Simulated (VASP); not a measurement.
# YPt3 (Pm-3m) in VASP: single point with PBE

Aim: the single point of YPt3 with PBE.

Program: VASP 6.6.1. These are calculated values, not measurements. Logs are shortened: lines on timing, memory, paths and dates and some standing lists are left out, and cuts for length are marked.

## Step 1: The crystal as given

Symmetry: Pm-3m, No. 221, cubic system. Conventional cell: a = 4.076 Å, b = 4.076 Å, c = 4.076 Å, α = 90.00°, β = 90.00°, γ = 90.00°. Y (site symmetry m-3m) is surrounded by 12 Pt at 2.88 Å. Pt (site symmetry 4/mmm) is surrounded by 4 Y at 2.88 Å and 8 Pt at 2.88 Å.

## Step 2: Single point, PBE

The input, INCAR:

```
SYSTEM = YPt3
ALGO = Normal ; EDIFF = 1E-7
ENCUT = 520 ; GGA = PE
ISIF = 2 ; ISMEAR = -1
LASPH = .TRUE. ; LCHARG = .FALSE.
LREAL = .FALSE. ; LWAVE = .FALSE.
NBANDS = 28 ; NELM = 100
PREC = Accurate ; SIGMA = 0.08
```

The input, KPOINTS:

```
k-points
0
G
  8 8 8
  0 0 0
```

The input, POSCAR:

```
YPt3
1.0
    4.0761000000      0.0000000000      0.0000000000
    0.0000000000      4.0761000000      0.0000000000
    0.0000000000      0.0000000000      4.0761000000
Y Pt
1 3
Direct
    0.0000000000      0.0000000000      0.0000000000
    0.0000000000      0.5000000000      0.5000000000
    0.5000000000      0.0000000000      0.5000000000
    0.5000000000      0.5000000000      0.0000000000
```

Potentials or basis: VASP PAW PBE potentials, release 64 (Y_sv, Pt).

On the command line:

```
cat potpaw_PBE.64/Y_sv/POTCAR potpaw_PBE.64/Pt/POTCAR > POTCAR
mpirun -np 1 vasp_std > vasp.out
```

OUTCAR:

```text
SYSTEM = YPt3
   EDIFF = 1E-7
   ENCUT = 520
   GGA = PE
   ISIF = 2
   ISMEAR = -1
   LASPH = .TRUE.
   LREAL = .FALSE.
   NELM = 100
   PREC = Accurate

 ion  position               nearest neighbor table
   1  0.000  0.000  0.000-   2 2.88   3 2.88   4 2.88   2 2.88   3 2.88   2 2.88   4 2.88   2 2.88
                             3 2.88   4 2.88   3 2.88   4 2.88
   2  0.000  0.500  0.500-   1 2.88   3 2.88   4 2.88   1 2.88   4 2.88   1 2.88   3 2.88   1 2.88
                             3 2.88   4 2.88   4 2.88   3 2.88
   3  0.500  0.000  0.500-   1 2.88   2 2.88   4 2.88   1 2.88   4 2.88   2 2.88   4 2.88   4 2.88
                             1 2.88   2 2.88   1 2.88   2 2.88
   4  0.500  0.500  0.000-   1 2.88   2 2.88   3 2.88   2 2.88   3 2.88   1 2.88   3 2.88   3 2.88
                             1 2.88   2 2.88   2 2.88   1 2.88

  LATTYP: Found a simple cubic cell.
 ALAT       =     4.0761000000

  Lattice vectors:

 A1 = (   4.0761000000,   0.0000000000,   0.0000000000)
 A2 = (   0.0000000000,   4.0761000000,   0.0000000000)
 A3 = (   0.0000000000,   0.0000000000,   4.0761000000)

Analysis of symmetry for initial positions (statically):
=====================================================================
 Subroutine PRICEL returns:
 Original cell was already a primitive cell.

 Routine SETGRP: Setting up the symmetry group for a
 simple cubic supercell.

 Subroutine GETGRP returns: Found 48 space group operations
 (whereof 48 operations were pure point group operations)
 out of a pool of 48 trial point group operations.

The static configuration has the point symmetry O_h .

Analysis of symmetry for dynamics (positions and initial velocities):
=====================================================================
 Subroutine PRICEL returns:
 Original cell was already a primitive cell.

 Routine SETGRP: Setting up the symmetry group for a
 simple cubic supercell.

 Subroutine GETGRP returns: Found 48 space group operations
 (whereof 48 operations were pure point group operations)
 out of a pool of 48 trial point group operations.

The dynamic configuration has the point symmetry O_h .

 Subroutine INISYM returns: Found 48 space group operations
 (whereof 48 operations are pure point group operations),
 and found     1 'primitive' translations

----------------------------------------------------------------------------------------

                                     Primitive cell

  volume of cell :      67.7227

  direct lattice vectors                    reciprocal lattice vectors
     4.076100000  0.000000000  0.000000000     0.245332548  0.000000000  0.000000000
     0.000000000  4.076100000  0.000000000     0.000000000  0.245332548  0.000000000
     0.000000000  0.000000000  4.076100000     0.000000000  0.000000000  0.245332548

  length of vectors
     4.076100000  4.076100000  4.076100000     0.245332548  0.245332548  0.245332548

  position of ions in fractional coordinates (direct lattice)
     0.000000000  0.000000000  0.000000000
     0.000000000  0.500000000  0.500000000
     0.500000000  0.000000000  0.500000000
     0.500000000  0.500000000  0.000000000

  ion indices of the primitive-cell ions
   primitive index   ion index
                 1           1
                 2           2
                 3           3
                 4           4

----------------------------------------------------------------------------------------

 KPOINTS: k-points

Automatic generation of k-mesh.
 Grid dimensions read from file:
 generate k-points for:    8    8    8

 Generating k-lattice:

  Cartesian coordinates                     Fractional coordinates (reciprocal lattice)
     0.030666569  0.000000000  0.000000000     0.125000000  0.000000000  0.000000000
     0.000000000  0.030666569  0.000000000     0.000000000  0.125000000  0.000000000
     0.000000000  0.000000000  0.030666569     0.000000000  0.000000000  0.125000000

  Length of vectors
     0.030666569  0.030666569  0.030666569

  Shift w.r.t. Gamma in fractional coordinates (k-lattice)
     0.000000000  0.000000000  0.000000000

 Subroutine IBZKPT returns following result:
 ===========================================

 Found     35 irreducible k-points:

 Following reciprocal coordinates:
            Coordinates               Weight
  0.000000  0.000000  0.000000      1.000000
  0.125000  0.000000  0.000000      6.000000
  0.250000  0.000000  0.000000      6.000000
  0.375000  0.000000  0.000000      6.000000
  0.500000  0.000000  0.000000      3.000000
  0.125000  0.125000  0.000000     12.000000
[... 16 lines left out ...]
  0.375000  0.375000  0.125000     24.000000
  0.500000  0.375000  0.125000     24.000000
 [... further k-points ...]
   k-points           NKPTS =     35   k-points in BZ     NKDIM =     35   number of bands    NBANDS=     28
   number of dos      NEDOS =    301   number of ions     NIONS =      4
   total plane-waves  NPLWV =  27000
   dimension x,y,z NGX =    30 NGY =   30 NGZ =   30
   dimension x,y,z NGXF=    60 NGYF=   60 NGZF=   60
   ions per type =               1   3
   NGX,Y,Z   is equivalent  to a cutoff of  12.24, 12.24, 12.24 a.u.
   NGXF,Y,Z  is equivalent  to a cutoff of  24.47, 24.47, 24.47 a.u.
 SYSTEM =  YPt3
   PREC   = accura    normal or accurate (medium, high low for compatibility)
   ISTART =      0    job   : 0-new  1-cont  2-samecut
   ICHARG =      2    charge: 1-file 2-atom 10-const
   ISPIN  =      1    spin polarized calculation?
   LNONCOLLINEAR =      F non collinear calculations
   LSORBIT =      F    spin-orbit coupling
   LASPH  =      T    aspherical Exc in radial PAW
   ENCUT  =  520.0 eV  38.22 Ry    6.18 a.u.   7.58  7.58  7.58*2*pi/ulx,y,z
   NELM   =    100;   NELMIN=  2; NELMDL= -5     # of ELM steps
   EDIFF  = 0.1E-06   stopping-criterion for ELM
   LREAL  =      F    real-space projection
   EDIFFG = 0.1E-05   stopping-criterion for IOM
   NSW    =      0    number of steps for IOM
   IBRION =     -1    ionic relax: 0-MD 1-quasi-New 2-CG
   NFREE  =      0    steps in history (QN), initial steepest desc. (CG)
   ISIF   =      2    stress and relaxation
   ISYM   =      2    0-nonsym 1-usesym 2-fastsym
   POTIM  = 0.5000    time-step for ionic-motion
   TEBEG  =    0.0;   TEEND  =   0.0 temperature during run
   PSTRESS=    0.0 pullay stress
   NELECT =      41.0000    total number of electrons
   NUPDOWN=      -1.0000    fix difference up-down
   EMIN   =  10.00;   EMAX   =-10.00  energy-range for DOS
   EFERMI =   0.00;   METHOD = LEGACY
   ISMEAR =    -1;   SIGMA  =   0.08  broadening in eV -4-tet -1-fermi 0-gaus
   EFERMI_NEDOS =   21; number of points for ismear=-14 and -15
   IALGO  =     38    algorithm
   IMIX   =      4    mixing-type and parameters
     AMIX     =   0.40;   BMIX     =  1.00
     AMIX_MAG =   1.60;   BMIX_MAG =  1.00
  volume/ion in A,a.u.               =      16.93       114.25
  Fermi-wavevector in a.u.,A,eV,Ry     =   1.384920  2.617119 26.096013  1.918003
  Thomas-Fermi vector in A             =   2.509379
   LORBIT       =      0    0 simple, 1 ext, 2 COOP (PROOUT), +10 PAW based schemes
   GGA     = PE    functional components
[... 5 lines left out ...]
 non-spin polarized calculation
  energy-cutoff  :      520.00
  volume of cell :       67.72
 maximum number of plane-waves:      1856
   NGX = 15   NGY = 15   NGZ = 15

 number of electron      40.9999986 magnetization

 Free energy of the ion-electron system (eV)
  ---------------------------------------------------
  ext. energy  EPLUGINS =         0.00000000
  ---------------------------------------------------
  free energy    TOTEN  =       -28.66508045 eV

  energy without entropy =      -28.60031168  energy(sigma->0) =      -28.63269606

 E-fermi :   8.7214     XC(G=0): -12.6736

 val. band max:        8.7040286931   @ k =   0.3750   0.3750   0.3750
 cond. band min:       8.7278235286   @ k =   0.5000   0.1250   0.0000
 fundamental gap:      0.0237948355
 Fermi energy:         8.7213907007

 k-point     1 :       0.0000    0.0000    0.0000
  band No.  band energies     occupation
      1     -32.6447      2.00000
      2     -12.7405      2.00000
      3     -12.7405      2.00000
      4     -12.7405      2.00000
      5       0.3533      2.00000
      6       2.9727      2.00000
[... 20 lines left out ...]
     27      15.3936      0.00000
     28      15.3936      0.00000

 k-point     2 :       0.1250    0.0000    0.0000
  band No.  band energies     occupation
      1     -32.6433      2.00000
      2     -12.7686      2.00000
      3     -12.7441      2.00000
      4     -12.7441      2.00000
      5       0.5606      2.00000
      6       3.0820      2.00000
[... 20 lines left out ...]
     27      15.3132      0.00000
     28      15.3406      0.00000

 k-point     3 :       0.2500    0.0000    0.0000
  band No.  band energies     occupation
      1     -32.6400      2.00000
      2     -12.8352      2.00000
      3     -12.7528      2.00000
      4     -12.7528      2.00000
      5       1.1493      2.00000
      6       3.3347      2.00000
[... 20 lines left out ...]
     27      15.5481      0.00000
     28      15.7952      0.00000

 k-point     4 :       0.3750    0.0000    0.0000
  band No.  band energies     occupation
      1     -32.6368      2.00000
      2     -12.9005      2.00000
      3     -12.7615      2.00000
      4     -12.7615      2.00000
      5       1.9950      2.00000
      6       3.5300      2.00000
[... 20 lines left out ...]
     27      15.1275      0.00000
     28      16.9311      0.00000

 k-point     5 :       0.5000    0.0000    0.0000
  band No.  band energies     occupation
      1     -32.6354      2.00000
      2     -12.9272      2.00000
      3     -12.7651      2.00000
      4     -12.7651      2.00000
      5       2.5974      2.00000
      6       3.4601      2.00000
[... 20 lines left out ...]
     27      15.0904      0.00000
     28      17.8962      0.00000

 k-point     6 :       0.1250    0.1250    0.0000
  band No.  band energies     occupation
      1     -32.6421      2.00000
      2     -12.7797      2.00000
      3     -12.7613      2.00000
      4     -12.7477      2.00000
      5       0.7596      2.00000
      6       3.2193      2.00000
[... 463 lines left out ...]
      5       2.5700      2.00000
      6       3.8518      2.00000
[... 20 lines left out ...]
     27      15.7649      0.00000
     28      15.8977      0.00000

 k-point    22 :       0.5000    0.2500    0.1250
  band No.  band energies     occupation
      1     -32.6327      2.00000
      2     -12.8946      2.00000
      3     -12.8232      2.00000
      4     -12.7823      2.00000
      5       3.0412      2.00000
      6       3.6895      2.00000
[... 20 lines left out ...]
     27      15.7182      0.00000
     28      16.1185      0.00000

 k-point    23 :       0.3750    0.3750    0.1250
  band No.  band energies     occupation
      1     -32.6319      2.00000
      2     -12.8712      2.00000
      3     -12.8516      2.00000
      4     -12.7866      2.00000
      5       3.0045      2.00000
      6       3.9484      2.00000
[... 20 lines left out ...]
     27      15.4896      0.00000
     28      15.6484      0.00000

 k-point    24 :       0.5000    0.3750    0.1250
  band No.  band energies     occupation
      1     -32.6312      2.00000
      2     -12.8767      2.00000
      3     -12.8557      2.00000
      4     -12.7888      2.00000
      5       3.3475      2.00000
      6       3.6910      2.00000
[... 20 lines left out ...]
     27      15.5032      0.00000
     28      15.6923      0.00000

 [... further k-points ...]

------------------------ aborting loop because EDIFF is reached ----------------------------------------

  FORCE on cell =-STRESS in cart. coord.  units (eV):
  Direction    XX          YY          ZZ          XY          YZ          ZX
  --------------------------------------------------------------------------------------
  -------------------------------------------------------------------------------------
  Total        2.6200570      2.6200570      2.6200570      0.0000000     -0.0000000      0.0000000
  in kB       61.9850326     61.9850326     61.9850326      0.0000000     -0.0000000      0.0000000
  external PRESSURE =      61.9850326 kB  Pullay stress =       0.0000000 kB

 VOLUME and BASIS-vectors are now :
 -----------------------------------------------------------------------------
  energy-cutoff  :      520.00
  volume of cell :       67.72
      direct lattice vectors                 reciprocal lattice vectors
     4.076100000  0.000000000  0.000000000     0.245332548  0.000000000  0.000000000
     0.000000000  4.076100000  0.000000000     0.000000000  0.245332548  0.000000000
     0.000000000  0.000000000  4.076100000     0.000000000  0.000000000  0.245332548

 POSITION                                       TOTAL-FORCE (eV/Angst)
 -----------------------------------------------------------------------------------
      0.00000      0.00000      0.00000         0.000000      0.000000      0.000000
      0.00000      2.03805      2.03805         0.000000      0.000000      0.000000
      2.03805      0.00000      2.03805         0.000000      0.000000      0.000000
      2.03805      2.03805      0.00000         0.000000      0.000000      0.000000
 -----------------------------------------------------------------------------------
    total drift:                                0.000000      0.000000     -0.000000

  FREE ENERGIE OF THE ION-ELECTRON SYSTEM (eV)
  ---------------------------------------------------
  free  energy   TOTEN  =       -28.6650804481 eV

  energy  without entropy=      -28.6003116762  energy(sigma->0) =      -28.63269606
```

Wall time 56 s (1 thread of Intel Xeon Platinum 8488C (Sapphire Rapids), shared host); peak memory 0.22 GiB.

What came out:

| Property | Result |
| --- | --- |
| Free energy | -28.6651 eV |
| Pressure | 6.2 GPa |
| Band gap on the k mesh | none (metal or under the smearing width) |

Levels at points of the mesh, in eV from the Fermi level:
```csv
k point,band 18,band 19,band 20,band 21,band 22,band 23,band 24,band 25
"(0.00, 0.00, 0.00)",0.36,0.36,0.36,2.85,2.85,2.85,4.01,4.01
"(0.50, 0.00, 0.00)",-1.82,-1.82,-0.81,0.36,2.25,2.25,3.43,4.33
"(0.50, 0.50, 0.00)",-2.16,-1.67,-1.49,-1.06,1.80,1.80,3.22,3.22
"(0.50, 0.50, 0.50)",-0.05,-0.05,-0.05,1.32,1.32,1.32,2.68,2.68
```
